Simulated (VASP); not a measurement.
# TiRe (Pm-3m) in VASP: single point with r2SCAN

Aim: the single point of TiRe with r2SCAN.

Everything below comes from runs of VASP 6.6.1. Logs are shortened: lines on timing, memory, paths and dates and some standing lists are left out, and cuts for length are marked.

## Step 1: The cell of the first run

The structure is cubic, space group Pm-3m (No. 221). Conventional cell: a = 3.118 Å, b = 3.118 Å, c = 3.118 Å, α = 90.00°, β = 90.00°, γ = 90.00°. Within 3.6 Å of Ti (site symmetry m-3m) lie 8 Re at 2.70 Å and 6 Ti at 3.12 Å. Re (site symmetry m-3m) has 8 Ti at 2.70 Å and 6 Re at 3.12 Å within 3.6 Å.

## Step 2: Single point, r2SCAN, non-collinear spin, zero start, spin-orbit coupling

Input file POSCAR:

```
TiRe
1.0
    3.1180014047      0.0000000000      0.0000000000
    0.0000000000      3.1180014047      0.0000000000
    0.0000000000      0.0000000000      3.1180014047
Ti Re
1 1
Direct
    0.5000000000      0.5000000000      0.5000000000
    0.0000000000      0.0000000000      0.0000000000
```

Input file INCAR.step1:

```
PREC     = Accurate       # precision mode
ENCUT    = 660            # plane-wave cutoff, eV
ISMEAR   = -4             # smearing method
SIGMA    = 0.1            # smearing width, eV
LREAL    = False          # projectors in reciprocal space
LASPH    = True           # aspherical terms in the spheres
NELM     = 200            # most SCF steps
LNONCOLLINEAR= True           # non-collinear magnetism
MAGMOM   = 0 0 0 0 0 0    # initial moments
LSORBIT  = True           # spin-orbit coupling
GGA_COMPAT= False        
LMAXMIX  = 4              # l up to which the mixer works
NBANDS   = 31             # bands
GGA      = PE             # functional
ALGO     = Normal         # electronic algorithm
EDIFF    = 1E-5           # SCF threshold, eV
LWAVE    = True           # write WAVECAR
LCHARG   = False          # write CHGCAR
```

Input file INCAR.step2:

```
PREC     = Accurate       # precision mode
ENCUT    = 660            # plane-wave cutoff, eV
EDIFF    = 1E-6           # SCF threshold, eV
ISMEAR   = -4             # smearing method
SIGMA    = 0.1            # smearing width, eV
LREAL    = False          # projectors in reciprocal space
LASPH    = True           # aspherical terms in the spheres
NELM     = 200            # most SCF steps
ALGO     = Normal         # electronic algorithm
ISIF     = 2              # what is computed and relaxed
LWAVE    = False          # write WAVECAR
LCHARG   = True           # write CHGCAR
LNONCOLLINEAR= True           # non-collinear magnetism
MAGMOM   = 0 0 0 0 0 0    # initial moments
LORBIT   = 11             # projections on sites
LSORBIT  = True           # spin-orbit coupling
GGA_COMPAT= False        
LORBMOM  = True         
LMAXMIX  = 4              # l up to which the mixer works
METAGGA  = R2SCAN         # meta-GGA
LMIXTAU  = True         
LVHAR    = True         
NBANDS   = 31             # bands
ISTART   = 1
```

Input file KPOINTS:

```
Automatic mesh
0
Gamma
  8 8 8
```

Potentials or basis: VASP PAW PBE potentials, release 64 (Ti_sv, Re).

Started as:

```
$ cat potpaw_PBE.64/Ti_sv/POTCAR potpaw_PBE.64/Re/POTCAR > POTCAR
$ cp INCAR.step1 INCAR
$ mpirun -np 1 vasp_ncl > vasp.out
$ cp INCAR.step2 INCAR
$ mpirun -np 1 vasp_ncl > vasp.out
```

OUTCAR:

```text
PREC = Accurate
   ENCUT = 660
   EDIFF = 1E-6
   ISMEAR = -4
   LREAL = False
   LASPH = True
   NELM = 200
   ISIF = 2
   LNONCOLLINEAR = True
   LORBIT = 11
   LSORBIT = True
   METAGGA = R2SCAN
   ISTART = 1

 ion  position               nearest neighbor table
   1  0.500  0.500  0.500-   2 2.70   2 2.70   2 2.70   2 2.70   2 2.70   2 2.70   2 2.70   2 2.70

   2  0.000  0.000  0.000-   1 2.70   1 2.70   1 2.70   1 2.70   1 2.70   1 2.70   1 2.70   1 2.70

  LATTYP: Found a simple cubic cell.
 ALAT       =     3.1180014047

  Lattice vectors:

 A1 = (   3.1180014047,   0.0000000000,   0.0000000000)
 A2 = (   0.0000000000,   3.1180014047,   0.0000000000)
 A3 = (   0.0000000000,   0.0000000000,   3.1180014047)

Analysis of symmetry for initial positions (statically):
=====================================================================
 Subroutine PRICEL returns:
 Original cell was already a primitive cell.

 Routine SETGRP: Setting up the symmetry group for a
 simple cubic supercell.

 Subroutine GETGRP returns: Found 48 space group operations
 (whereof 48 operations were pure point group operations)
 out of a pool of 48 trial point group operations.

The static configuration has the point symmetry O_h .

Analysis of symmetry for dynamics (positions and initial velocities):
=====================================================================
 Subroutine PRICEL returns:
 Original cell was already a primitive cell.

 Routine SETGRP: Setting up the symmetry group for a
 simple cubic supercell.

 Subroutine GETGRP returns: Found 48 space group operations
 (whereof 48 operations were pure point group operations)
 out of a pool of 48 trial point group operations.

The dynamic configuration has the point symmetry O_h .

Analysis of structural, dynamic, and magnetic symmetry:
=====================================================================
 Subroutine PRICEL returns:
 Original cell was already a primitive cell.

 Routine SETGRP: Setting up the symmetry group for a
 simple cubic supercell.

 Subroutine GETGRP returns: Found 48 space group operations
 (whereof 48 operations were pure point group operations)
 out of a pool of 48 trial point group operations.

The overall configuration has the point symmetry O_h .

 Subroutine INISYM returns: Found 48 space group operations
 (whereof 48 operations are pure point group operations),
 and found     1 'primitive' translations

----------------------------------------------------------------------------------------

                                     Primitive cell

  volume of cell :      30.3130

  direct lattice vectors                    reciprocal lattice vectors
     3.118001405  0.000000000  0.000000000     0.320718265  0.000000000  0.000000000
     0.000000000  3.118001405  0.000000000     0.000000000  0.320718265  0.000000000
     0.000000000  0.000000000  3.118001405     0.000000000  0.000000000  0.320718265

  length of vectors
     3.118001405  3.118001405  3.118001405     0.320718265  0.320718265  0.320718265

  position of ions in fractional coordinates (direct lattice)
     0.500000000  0.500000000  0.500000000
     0.000000000  0.000000000  0.000000000

  ion indices of the primitive-cell ions
   primitive index   ion index
                 1           1
                 2           2

----------------------------------------------------------------------------------------

 KPOINTS: Automatic mesh

Automatic generation of k-mesh.
 Grid dimensions read from file:
 generate k-points for:    8    8    8

 Generating k-lattice:

  Cartesian coordinates                     Fractional coordinates (reciprocal lattice)
[... 91 lines left out ...]
   LEPSILON=     F    determine dielectric tensor
   LRPA    =     F    only Hartree local field effects (RPA)
 Fermi weights with tetrahedron method witout Bloechl corrections
  energy-cutoff  :      660.00
  volume of cell :       30.31
 maximum number of plane-waves:      2378
 NGX is ok and might be reduce to    28
   NGX = 13   NGY = 13   NGZ = 13

 number of electron      18.9999998 magnetization       0.0000000      0.0000000      0.0000000

 number of electron      18.9999999 magnetization      -0.0000000      0.0000000     -0.0000000

 number of electron      18.9999999 magnetization       0.0000000     -0.0000000      0.0000000

 Free energy of the ion-electron system (eV)
  ---------------------------------------------------
  ext. energy  EPLUGINS =         0.00000000
  ---------------------------------------------------
  free energy    TOTEN  =       -66.49050946 eV

  energy without entropy =      -66.49050946  energy(sigma->0) =      -66.49050946

 E-fermi :   7.9552     XC(G=0): -13.9873

 val. band max:        8.0675837827   @ k =   0.5000   0.3750   0.2500
 cond. band min:       8.1122662296   @ k =   0.5000   0.0000   0.0000
 fundamental gap:      0.0446824469
 Fermi energy:         7.9552347366

 k-point     1 :       0.0000    0.0000    0.0000
  band No.  band energies     occupation
      1     -50.3909      1.00000
      2     -50.3909      1.00000
      3     -25.9562      1.00000
      4     -25.9562      1.00000
      5     -25.2986      1.00000
      6     -25.2986      1.00000
[... 805 lines left out ...]
     30      14.0079      0.00000
     31      14.2738      0.00000

 [... further k-points ...]
[... 5 lines left out ...]
  --------------------------------------------------------------------------------------
  -------------------------------------------------------------------------------------
  Total       -0.1946159     -0.1946159     -0.1946159     -0.0000000      0.0000000     -0.0000000
  in kB      -10.2863171    -10.2863171    -10.2863171     -0.0000000      0.0000000     -0.0000000
  external PRESSURE =     -10.2863171 kB  Pullay stress =       0.0000000 kB

 VOLUME and BASIS-vectors are now :
 -----------------------------------------------------------------------------
  energy-cutoff  :      660.00
  volume of cell :       30.31
      direct lattice vectors                 reciprocal lattice vectors
     3.118001405  0.000000000  0.000000000     0.320718265  0.000000000  0.000000000
     0.000000000  3.118001405  0.000000000     0.000000000  0.320718265  0.000000000
     0.000000000  0.000000000  3.118001405     0.000000000  0.000000000  0.320718265

 POSITION                                       TOTAL-FORCE (eV/Angst)
 -----------------------------------------------------------------------------------
      1.55900      1.55900      1.55900         0.000000      0.000000      0.000000
      0.00000      0.00000      0.00000         0.000000      0.000000      0.000000
 -----------------------------------------------------------------------------------
    total drift:                                0.000000      0.000000      0.000000

  FREE ENERGIE OF THE ION-ELECTRON SYSTEM (eV)
  ---------------------------------------------------
  free  energy   TOTEN  =       -66.4905094587 eV

  energy  without entropy=      -66.4905094587  energy(sigma->0) =      -66.49050946

 orbital moment (x)

 # of ion     p       d       tot
 ----------------------------------------
  1         0.000  -0.000  -0.000
  2         0.000   0.000   0.000
 ----------------------------------------
            0.000   0.000   0.000

 orbital moment (y)

 # of ion     p       d       tot
 ----------------------------------------
  1         0.000   0.000   0.000
  2        -0.000  -0.000  -0.000
 ----------------------------------------
           -0.000  -0.000  -0.000

 orbital moment (z)

 # of ion     p       d       tot
 ----------------------------------------
  1         0.000   0.000   0.000
  2         0.000   0.000   0.000
 ----------------------------------------
            0.000   0.000   0.000

 Spin-Orbit-Coupling matrix elements

 Ion:    1  E_soc:     -0.0119012
 l=   1
     0.0000000    -0.0014575    -0.0014575
    -0.0014575     0.0000000    -0.0014575
    -0.0014575    -0.0014575     0.0000000
 l=   2
     0.0000000    -0.0002263     0.0000000    -0.0002263    -0.0002997
    -0.0002263     0.0000000    -0.0002248    -0.0002263    -0.0000749
     0.0000000    -0.0002248     0.0000000    -0.0002248     0.0000000
    -0.0002263    -0.0002263    -0.0002248     0.0000000    -0.0000749
    -0.0002997    -0.0000749     0.0000000    -0.0000749     0.0000000
 l=   3
     0.0000000     0.0000000     0.0000000     0.0000000     0.0000000     0.0000000     0.0000000
     0.0000000     0.0000000     0.0000000     0.0000000     0.0000000     0.0000000     0.0000000
     0.0000000     0.0000000     0.0000000     0.0000000     0.0000000     0.0000000     0.0000000
     0.0000000     0.0000000     0.0000000     0.0000000     0.0000000     0.0000000     0.0000000
     0.0000000     0.0000000     0.0000000     0.0000000     0.0000000     0.0000000     0.0000000
     0.0000000     0.0000000     0.0000000     0.0000000     0.0000000     0.0000000     0.0000000
     0.0000000     0.0000000     0.0000000     0.0000000     0.0000000     0.0000000     0.0000000

 Ion:    2  E_soc:     -0.6407719
 l=   1
     0.0000000    -0.0395429    -0.0395429
    -0.0395429     0.0000000    -0.0395429
    -0.0395429    -0.0395429     0.0000000
 l=   2
     0.0000000    -0.0179950     0.0000000    -0.0179950    -0.0492574
    -0.0179950     0.0000000    -0.0369430    -0.0179950    -0.0123143
     0.0000000    -0.0369430     0.0000000    -0.0369430     0.0000000
    -0.0179950    -0.0179950    -0.0369430     0.0000000    -0.0123143
    -0.0492574    -0.0123143     0.0000000    -0.0123143     0.0000000
 l=   3
     0.0000000     0.0000000     0.0000000     0.0000000     0.0000000     0.0000000     0.0000000
     0.0000000     0.0000000     0.0000000     0.0000000     0.0000000     0.0000000     0.0000000
     0.0000000     0.0000000     0.0000000     0.0000000     0.0000000     0.0000000     0.0000000
     0.0000000     0.0000000     0.0000000     0.0000000     0.0000000     0.0000000     0.0000000
     0.0000000     0.0000000     0.0000000     0.0000000     0.0000000     0.0000000     0.0000000
     0.0000000     0.0000000     0.0000000     0.0000000     0.0000000     0.0000000     0.0000000
     0.0000000     0.0000000     0.0000000     0.0000000     0.0000000     0.0000000     0.0000000

 total charge

# of ion       s       p       d       tot
------------------------------------------
    1        2.243   6.214   1.903  10.360
    2        0.616   0.536   4.844   5.996
--------------------------------------------------
tot          2.859   6.749   6.747  16.356

 magnetization (x)

# of ion       s       p       d       tot
------------------------------------------
    1        0.000  -0.000   0.000  -0.000
    2        0.000  -0.000  -0.000  -0.000
--------------------------------------------------
tot          0.000  -0.000  -0.000  -0.000

 magnetization (y)

# of ion       s       p       d       tot
------------------------------------------
    1        0.000  -0.000  -0.000  -0.000
    2        0.000   0.000  -0.000  -0.000
--------------------------------------------------
tot          0.000  -0.000  -0.000  -0.000

 magnetization (z)

# of ion       s       p       d       tot
------------------------------------------
    1       -0.000  -0.000   0.000  -0.000
    2        0.000   0.000  -0.000  -0.000
--------------------------------------------------
tot         -0.000  -0.000  -0.000  -0.000
```

Run time: 22 min. Hardware: 1 thread of Intel Xeon 8259CL, shared host; peak memory 0.3 GiB.

What came out:

* Free energy: -66.4905 eV
* Pressure: -1.0 GPa
* Net moment: 0.00 μB per cell
* Valence electrons inside the program's atomic spheres: Ti 10.36; Re 6.00

Moments on the atoms (μB; x, y, z):
```
Ti  0.00 0.00 0.00
Re  0.00 0.00 0.00
```

Caveat: the PAW data sets were made with another functional, which shifts forces and pressure a little.
